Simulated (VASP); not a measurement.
# Gap of HfO2, level by level, part 3 of 6

How does the gap of HfO2 depend on the functional? The start is a cell from a database of measured crystal structures.

VASP 6.6.1, plane waves and PAW; the level of theory is named at each step.

Still holding for the runs below: Spin-orbit coupling is off here; it can split and shift levels that hold much weight on Hf by tenths of an eV or more.

So far, least gap on mesh and path (eV): step 2 (bands, level LDA, k 3×3×3) 3.93; step 3 (bands, level PBEsol, k 3×3×3) 4.01; step 4 (bands, level PBE, k 3×3×3) 4.11.

### 5. Bands with r2SCAN, k 3×3×3

This step: r2SCAN; plane waves and PAW (Hf_pv, O) (VASP 6.6.1).

r2SCAN adds the kinetic-energy density, costs more than a GGA and is run with LASPH.

File INCAR:

```
SYSTEM = HfO2
PREC = Accurate
ENCUT = 520
EDIFF = 1E-06
NELM = 100
ISMEAR = 0
SIGMA = 0.02
LREAL = .FALSE.
ALGO = Normal
METAGGA = R2SCAN
LASPH = .TRUE.
NBANDS = 72
LORBIT = 11
LWAVE = .FALSE.
LCHARG = .FALSE.
KPAR = 2
NCORE = 4
```

File POSCAR:

```
HfO2
1.0
    5.1180000000      0.0000000000      0.0000000000
    0.0000000000      5.1857000000      0.0000000000
   -0.8586630598      0.0000000000      5.2138671406
Hf O
4 8
Direct
    0.2755000000      0.0397000000      0.2080000000
    0.7245000000      0.5397000000      0.2920000000
    0.7245000000      0.9603000000      0.7920000000
    0.2755000000      0.4603000000      0.7080000000
    0.4487000000      0.7581000000      0.4801000000
    0.5513000000      0.2581000000      0.0199000000
    0.5513000000      0.2419000000      0.5199000000
    0.4487000000      0.7419000000      0.9801000000
    0.0742000000      0.3316000000      0.3467000000
    0.9258000000      0.8316000000      0.1533000000
    0.9258000000      0.6684000000      0.6533000000
    0.0742000000      0.1684000000      0.8467000000
```

File KPOINTS:

```
Automatic mesh
0
Gamma
3 3 3
0 0 0
```

File KPOINTS_OPT:

```
Line mode
12
Line-mode
Reciprocal
  0.00000000   0.00000000   0.00000000 GAMMA
  0.00000000   0.00000000   0.50000000 Y

  0.00000000   0.00000000   0.50000000 Y
 -0.43273102   0.00000000   0.57260065 H

 -0.43273102   0.00000000   0.57260065 H
 -0.50000000   0.00000000   0.50000000 C

 -0.50000000   0.00000000   0.50000000 C
 -0.50000000   0.50000000   0.50000000 E

 -0.50000000   0.50000000   0.50000000 E
 -0.56726898   0.50000000   0.42739935 M1

 -0.56726898   0.50000000   0.42739935 M1
 -0.50000000   0.50000000   0.00000000 A

 -0.50000000   0.50000000   0.00000000 A
 -0.50000000   0.00000000   0.00000000 X

 -0.50000000   0.00000000   0.00000000 X
 -0.56726898   0.00000000   0.42739935 H1

 -0.43273102   0.50000000   0.57260065 M
  0.00000000   0.50000000   0.50000000 D

  0.00000000   0.50000000   0.50000000 D
  0.00000000   0.50000000   0.00000000 Z

  0.00000000   0.00000000   0.50000000 Y
  0.00000000   0.50000000   0.50000000 D
```

Potentials, in the order of the species: Hf_pv and O (PBE family, release 64).

On the command line:

```console
$ mpirun -np 8 vasp_std
```

Output:

```text
[banner, memory and clock lines left out]
running    8 mpi-ranks, on    1 nodes
[...]
[... a notice as in an earlier step ...]

 LDA part: xc-table for (None), standard interpolation
 POSCAR, INCAR and KPOINTS ok, starting setup
[...]
entering main loop
       N       E                     dE             d eps       ncg     rms          rms(c)
DAV:   1     0.362225412571E+03    0.36223E+03   -0.49314E+04  1440   0.126E+03
DAV:   2    -0.286867820273E+03   -0.64909E+03   -0.61762E+03  1680   0.354E+02
DAV:   3    -0.322121734651E+03   -0.35254E+02   -0.34996E+02  1728   0.723E+01
DAV:   4    -0.322481606558E+03   -0.35987E+00   -0.35959E+00  1696   0.769E+00
[...]
DAV:  14    -0.275173023134E+03    0.13816E-04   -0.72131E-05  1648   0.350E-02    0.145E-02
DAV:  15    -0.275173024381E+03   -0.12467E-05   -0.70479E-06  1600   0.125E-02    0.683E-03
DAV:  16    -0.275173025279E+03   -0.89778E-06   -0.78857E-07  1000   0.495E-03
   1 F= -.27517303E+03 E0= -.27517303E+03  d E =-.287944E-41
 Start KPOINTS_OPT (optional k-point list driver)
k-point batch [1-10\132]
       N       E                     dE             ncg
DAV:   1    -0.247327824515E+04   -0.86019E+04     1440
DAV:   2    -0.854996329632E+04   -0.60767E+04     1680
DAV:   3    -0.890357535843E+04   -0.35361E+03     1744
DAV:   4    -0.890821434426E+04   -0.46390E+01     1744
DAV:   5    -0.890831094207E+04   -0.96598E-01     1840
DAV:   6    -0.890831326522E+04   -0.23231E-02     1728
DAV:   7    -0.890831331841E+04   -0.53194E-04     1832
DAV:   8    -0.890831331962E+04   -0.12142E-05     1320
DAV:   9    -0.890831331970E+04   -0.74180E-07     1104
[...]
k-point batch [131-132\132]
       N       E                     dE             ncg
DAV:   1     0.149048926421E+05   -0.47072E+04      288
DAV:   2     0.136710944237E+05   -0.12338E+04      336
DAV:   3     0.136028578659E+05   -0.68237E+02      344
DAV:   4     0.136019932965E+05   -0.86457E+00      352
DAV:   5     0.136019742289E+05   -0.19068E-01      368
DAV:   6     0.136019738399E+05   -0.38897E-03      352
DAV:   7     0.136019738284E+05   -0.11544E-04      352
DAV:   8     0.136019738281E+05   -0.29060E-06      304
```

The job ended after 5.5 min (8 MPI ranks of Intel Xeon Platinum 8259CL at 2.50GHz (Skylake/Cascade Lake), shared host; peak memory 1.7 GiB).

Parts of OUTCAR (step 5):

```text
  Total       -2.6611503     -3.3929984     -1.9720527      0.0000000      0.0000000      0.1124811
  in kB      -30.8114655    -39.2849860    -22.8329210      0.0000000      0.0000000      1.3023341
  external PRESSURE =     -30.9764575 kB  Pullay stress =       0.0000000 kB

 POSITION                                       TOTAL-FORCE (eV/Angst)
 -----------------------------------------------------------------------------------
      1.23141      0.20587      1.08448         0.072273      0.029590     -0.016684
      3.45726      2.79872      1.52245        -0.072273      0.029590      0.016684
      3.02793      4.97983      4.12938        -0.072273     -0.029590      0.016684
      0.80208      2.38698      3.69142         0.072273     -0.029590     -0.016684
      1.88420      3.93128      2.50318        -0.065933     -0.034418     -0.103993
      2.80447      1.33843      0.10376         0.065933     -0.034418      0.103993
      2.37513      1.25442      2.71069         0.065933      0.034418      0.103993
      1.45487      3.84727      5.11011        -0.065933      0.034418     -0.103993
      0.08206      1.71958      1.80765        -0.388570      0.182788     -0.071941
      4.60661      4.31243      0.79929         0.388570      0.182788      0.071941
      4.17728      3.46612      3.40622         0.388570     -0.182788      0.071941
     -0.34727      0.87327      4.41458        -0.388570     -0.182788     -0.071941
 -----------------------------------------------------------------------------------
    total drift:                                0.000000     -0.000000      0.000000

  FREE ENERGIE OF THE ION-ELECTRON SYSTEM (eV)
  ---------------------------------------------------
  free  energy   TOTEN  =      -275.1730252789 eV

  energy  without entropy=     -275.1730252789  energy(sigma->0) =     -275.17302528

[... 2 parts as in an earlier step ...]

[... 1 further part left out ...]
[key lines of the parts left out:]
E-fermi :   2.8809
```

At this level the cell is under a tension of 3.1 GPa, so at these settings it is away from equilibrium.

The electronic bands at the labelled points (eV, zero at the valence-band top; v1 is the highest filled band, c1 the lowest empty one):

```tsv
point	v4	v3	v2	v1	c1	c2	c3	c4
Γ	-0.56	-0.55	-0.19	0.00	5.04	5.63	5.78	6.02
0.55 of the way	-0.76	-0.64	-0.40	-0.26	5.13	5.46	5.63	6.03
Y	-0.86	-0.86	-0.50	-0.50	5.28	5.28	5.75	5.75
0.45 of the way	-0.96	-0.81	-0.52	-0.39	5.03	5.28	5.69	5.88
H	-1.10	-0.76	-0.67	-0.36	4.83	5.04	5.96	6.10
0.45 of the way	-1.07	-0.86	-0.60	-0.42	4.87	4.99	6.01	6.10
C	-1.00	-1.00	-0.51	-0.51	4.93	4.93	6.07	6.07
0.45 of the way	-0.88	-0.88	-0.62	-0.62	4.95	4.95	5.96	5.96
E	-1.06	-1.06	-0.76	-0.76	5.09	5.09	5.81	5.81
0.45 of the way	-1.06	-1.06	-0.76	-0.76	5.10	5.10	5.81	5.81
M1	-1.05	-1.05	-0.73	-0.73	5.11	5.11	5.84	5.84
0.45 of the way	-1.07	-1.07	-0.70	-0.70	5.23	5.23	5.81	5.81
A	-0.92	-0.92	-0.60	-0.60	5.32	5.32	5.79	5.79
0.45 of the way	-0.97	-0.68	-0.65	-0.38	4.97	5.28	5.78	6.01
X	-0.72	-0.58	-0.51	-0.09	4.62	5.67	5.76	5.81
0.45 of the way	-0.88	-0.87	-0.54	-0.06	4.67	5.42	5.77	6.00
H1	-1.10	-0.76	-0.67	-0.36	4.83	5.04	5.96	6.10
jump to M	-1.05	-1.05	-0.73	-0.73	5.11	5.11	5.84	5.84
0.45 of the way	-0.98	-0.98	-0.66	-0.66	5.20	5.20	5.91	5.91
D	-0.93	-0.93	-0.65	-0.65	5.48	5.48	5.63	5.63
0.45 of the way	-0.82	-0.82	-0.56	-0.56	5.55	5.55	5.79	5.79
Z	-0.81	-0.81	-0.45	-0.45	5.61	5.61	6.10	6.10
jump to Y	-0.86	-0.86	-0.50	-0.50	5.28	5.28	5.75	5.75
0.45 of the way	-0.82	-0.82	-0.60	-0.60	5.33	5.33	5.82	5.82
D	-0.93	-0.93	-0.65	-0.65	5.48	5.48	5.63	5.63
```

Of the projections kept (Hf, O), the largest for each band there, as a share of the weight inside these atoms' spheres; weight between the spheres isn't counted:

```tsv
point	v4	v3	v2	v1	c1	c2	c3	c4
Γ	O 0.92	O 0.89	O 0.92	O 1.00	Hf 0.95	Hf 0.98	Hf 0.86	Hf 0.91
Y	O 0.84	O 0.84	O 0.93	O 0.93	Hf 0.86	Hf 0.86	Hf 0.95	Hf 0.95
H	O 0.85	O 0.94	O 0.87	O 0.93	Hf 0.89	Hf 0.89	Hf 0.86	Hf 0.86
C	O 0.88	O 0.88	O 0.92	O 0.92	Hf 0.89	Hf 0.89	Hf 0.84	Hf 0.84
E	O 0.84	O 0.84	O 0.86	O 0.86	Hf 0.87	Hf 0.87	Hf 0.92	Hf 0.92
M1	O 0.84	O 0.84	O 0.87	O 0.87	Hf 0.87	Hf 0.87	Hf 0.92	Hf 0.92
```

The gap is 4.62 eV, indirect, from Γ to X. Against LDA that is +0.69 eV; this run took 2.4 times the core time.

### 6. Bands with TB-mBJ, k 3×3×3

This step: TB-mBJ; plane waves and PAW (Hf_pv, O) (VASP 6.6.1).

TB-mBJ is a local potential fitted to gaps: it costs far less than a hybrid but gives no energy.

INCAR: that of step 5 with these lines changed.

```diff
@@ -4,3 +4,3 @@
 EDIFF = 1E-06
-NELM = 100
+NELM = 150
 ISMEAR = 0
@@ -9,3 +9,3 @@
 ALGO = Normal
-METAGGA = R2SCAN
+METAGGA = MBJ
 LASPH = .TRUE.
```

POSCAR is that of step 5.

KPOINTS is that of step 5.

KPOINTS_OPT is that of step 5.

On the command line:

```console
$ mpirun -np 8 vasp_std
```

Output:

```text
[... set-up lines as in an earlier step ...]
 entering main loop
       N       E                     dE             d eps       ncg     rms          rms(c)
DAV:   1     0.372607155473E+04    0.37261E+04   -0.47783E+04  1440   0.122E+03
DAV:   2     0.309920142999E+04   -0.62687E+03   -0.59644E+03  1680   0.342E+02
DAV:   3     0.306458856372E+04   -0.34613E+02   -0.34344E+02  1736   0.708E+01
DAV:   4     0.306422290546E+04   -0.36566E+00   -0.36530E+00  1704   0.765E+00
[...]
DAV: 101     0.309097483239E+04   -0.12574E-04   -0.68665E-12   720   0.120E-05    0.668E-06
DAV: 102     0.309097483696E+04    0.45762E-05   -0.71607E-12   720   0.911E-06    0.715E-06
DAV: 103     0.309097483663E+04   -0.32827E-06   -0.37071E-12   720   0.614E-06
   1 F= 0.30909748E+04 E0= 0.30909748E+04  d E =-.163014E-58
 Start KPOINTS_OPT (optional k-point list driver)
k-point batch [1-10\132]
       N       E                     dE             ncg
DAV:   1    -0.904697389656E+03   -0.70333E+04     1440
DAV:   2    -0.700613827642E+04   -0.61014E+04     1688
DAV:   3    -0.734565276786E+04   -0.33951E+03     1704
DAV:   4    -0.735005406038E+04   -0.44013E+01     1712
DAV:   5    -0.735011763839E+04   -0.63578E-01     1672
DAV:   6    -0.735011893391E+04   -0.12955E-02     1776
DAV:   7    -0.735011896546E+04   -0.31549E-04     1680
DAV:   8    -0.735011896626E+04   -0.80137E-06     1360
[...]
k-point batch [131-132\132]
       N       E                     dE             ncg
DAV:   1     0.152182035473E+05   -0.43939E+04      288
DAV:   2     0.139816227990E+05   -0.12366E+04      336
DAV:   3     0.139155089013E+05   -0.66114E+02      352
DAV:   4     0.139146496351E+05   -0.85927E+00      344
DAV:   5     0.139146362173E+05   -0.13418E-01      328
DAV:   6     0.139146359695E+05   -0.24784E-03      336
DAV:   7     0.139146359633E+05   -0.61618E-05      320
DAV:   8     0.139146359631E+05   -0.15847E-06      280
```

Run time: 4.4 min. Hardware: 8 MPI ranks; peak memory 1.6 GiB; 28 min of CPU time.

Parts of OUTCAR (step 6):

```text
  Total      -93.4412686    -95.8160399    -93.8343964      0.0000000      0.0000000     -1.7859303
  in kB    -1081.8864412  -1109.3821385  -1086.4381728      0.0000000      0.0000000    -20.6779484
  external PRESSURE =   -1092.5689175 kB  Pullay stress =       0.0000000 kB

 POSITION                                       TOTAL-FORCE (eV/Angst)
 -----------------------------------------------------------------------------------
      1.23141      0.20587      1.08448        -0.056809      0.102401     -0.458779
      3.45726      2.79872      1.52245         0.056809      0.102401      0.458779
      3.02793      4.97983      4.12938         0.056809     -0.102401      0.458779
      0.80208      2.38698      3.69142        -0.056809     -0.102401     -0.458779
      1.88420      3.93128      2.50318        -0.389629     -0.129477      0.133894
      2.80447      1.33843      0.10376         0.389629     -0.129477     -0.133894
      2.37513      1.25442      2.71069         0.389629      0.129477     -0.133894
      1.45487      3.84727      5.11011        -0.389629      0.129477      0.133894
      0.08206      1.71958      1.80765        -0.437085      0.254041     -0.297308
      4.60661      4.31243      0.79929         0.437085      0.254041      0.297308
      4.17728      3.46612      3.40622         0.437085     -0.254041      0.297308
     -0.34727      0.87327      4.41458        -0.437085     -0.254041     -0.297308
 -----------------------------------------------------------------------------------
    total drift:                                0.000000     -0.000000      0.000000

  FREE ENERGIE OF THE ION-ELECTRON SYSTEM (eV)
  ---------------------------------------------------
  free  energy   TOTEN  =      3090.9748366342 eV

  energy  without entropy=     3090.9748366342  energy(sigma->0) =     3090.97483663

[... 2 parts as in an earlier step ...]

[... 1 further part left out ...]
[key lines of the parts left out:]
E-fermi :   4.1848
```

This functional is a potential without an energy, so its energies, forces and stress mean nothing and are not read.

The electronic bands at the labelled points (eV, zero at the valence-band top; v1 is the highest filled band, c1 the lowest empty one):

```tsv
point	v4	v3	v2	v1	c1	c2	c3	c4
Γ	-0.60	-0.57	-0.26	0.00	6.28	6.64	6.88	7.09
0.55 of the way	-0.74	-0.63	-0.43	-0.24	6.33	6.56	6.63	7.04
Y	-0.89	-0.89	-0.46	-0.46	6.41	6.41	6.77	6.77
0.45 of the way	-0.95	-0.76	-0.46	-0.41	6.17	6.38	6.74	6.88
H	-1.07	-0.71	-0.63	-0.33	5.97	6.17	6.96	7.02
0.45 of the way	-1.04	-0.82	-0.55	-0.39	6.01	6.12	6.99	7.02
C	-0.95	-0.95	-0.46	-0.46	6.06	6.06	7.01	7.01
0.45 of the way	-0.87	-0.87	-0.57	-0.57	6.10	6.10	6.98	6.98
E	-1.02	-1.02	-0.72	-0.72	6.26	6.26	6.88	6.88
0.45 of the way	-1.02	-1.02	-0.72	-0.72	6.26	6.26	6.89	6.89
M1	-1.02	-1.02	-0.70	-0.70	6.27	6.27	6.91	6.91
0.45 of the way	-1.05	-1.05	-0.65	-0.65	6.32	6.32	6.90	6.90
A	-0.95	-0.95	-0.56	-0.56	6.35	6.35	6.86	6.86
0.45 of the way	-0.91	-0.69	-0.60	-0.32	6.04	6.32	6.84	7.05
X	-0.76	-0.55	-0.49	-0.07	5.74	6.72	6.75	6.81
0.45 of the way	-0.86	-0.84	-0.53	-0.06	5.79	6.50	6.80	6.99
H1	-1.07	-0.71	-0.63	-0.33	5.97	6.17	6.96	7.02
jump to M	-1.02	-1.02	-0.70	-0.70	6.27	6.27	6.91	6.91
0.45 of the way	-0.95	-0.95	-0.64	-0.64	6.33	6.33	7.01	7.01
D	-0.83	-0.83	-0.67	-0.67	6.55	6.55	6.80	6.80
0.45 of the way	-0.80	-0.80	-0.56	-0.56	6.59	6.59	6.92	6.92
Z	-0.76	-0.76	-0.47	-0.47	6.63	6.63	7.10	7.10
jump to Y	-0.89	-0.89	-0.46	-0.46	6.41	6.41	6.77	6.77
0.45 of the way	-0.80	-0.80	-0.56	-0.56	6.46	6.46	6.86	6.86
D	-0.83	-0.83	-0.67	-0.67	6.55	6.55	6.80	6.80
```

Of the projections kept (Hf, O), the largest for each band there, as a share of the weight inside these atoms' spheres; weight between the spheres isn't counted:

```tsv
point	v4	v3	v2	v1	c1	c2	c3	c4
Γ	O 0.90	O 0.94	O 0.92	O 1.00	Hf 0.97	Hf 0.98	Hf 0.89	Hf 0.91
Y	O 0.87	O 0.87	O 0.94	O 0.94	Hf 0.90	Hf 0.90	Hf 0.96	Hf 0.96
H	O 0.86	O 0.92	O 0.91	O 0.95	Hf 0.92	Hf 0.92	Hf 0.90	Hf 0.89
C	O 0.89	O 0.89	O 0.93	O 0.93	Hf 0.92	Hf 0.92	Hf 0.88	Hf 0.88
E	O 0.86	O 0.86	O 0.88	O 0.88	Hf 0.90	Hf 0.90	Hf 0.94	Hf 0.94
M1	O 0.86	O 0.86	O 0.89	O 0.89	Hf 0.90	Hf 0.90	Hf 0.94	Hf 0.94
```

The gap is 5.74 eV, indirect, from Γ to X. Against LDA that is +1.80 eV; this run took 1.9 times the core time.

(Continued in part 4 of 6.)

[Lines on the potential files, build, host, timing and source positions are cut from VASP's logs without a mark.]

[Logs are printed without paths, hosts, clocks, repeated set-up lines and the standing remarks that a program may print on its own settings, such as how far it seeks lower states.]

[Hosts, paths, dates, database ids (printed as entryN), source tags and the programs' standing remarks are cut or masked in the printed files.]

[A measured line is paired with the nearest computed mode of its activity, which favours agreement.]

[In band tables of VASP the shares of atoms and orbitals are scaled to a sum of 1 inside the atoms' spheres.]
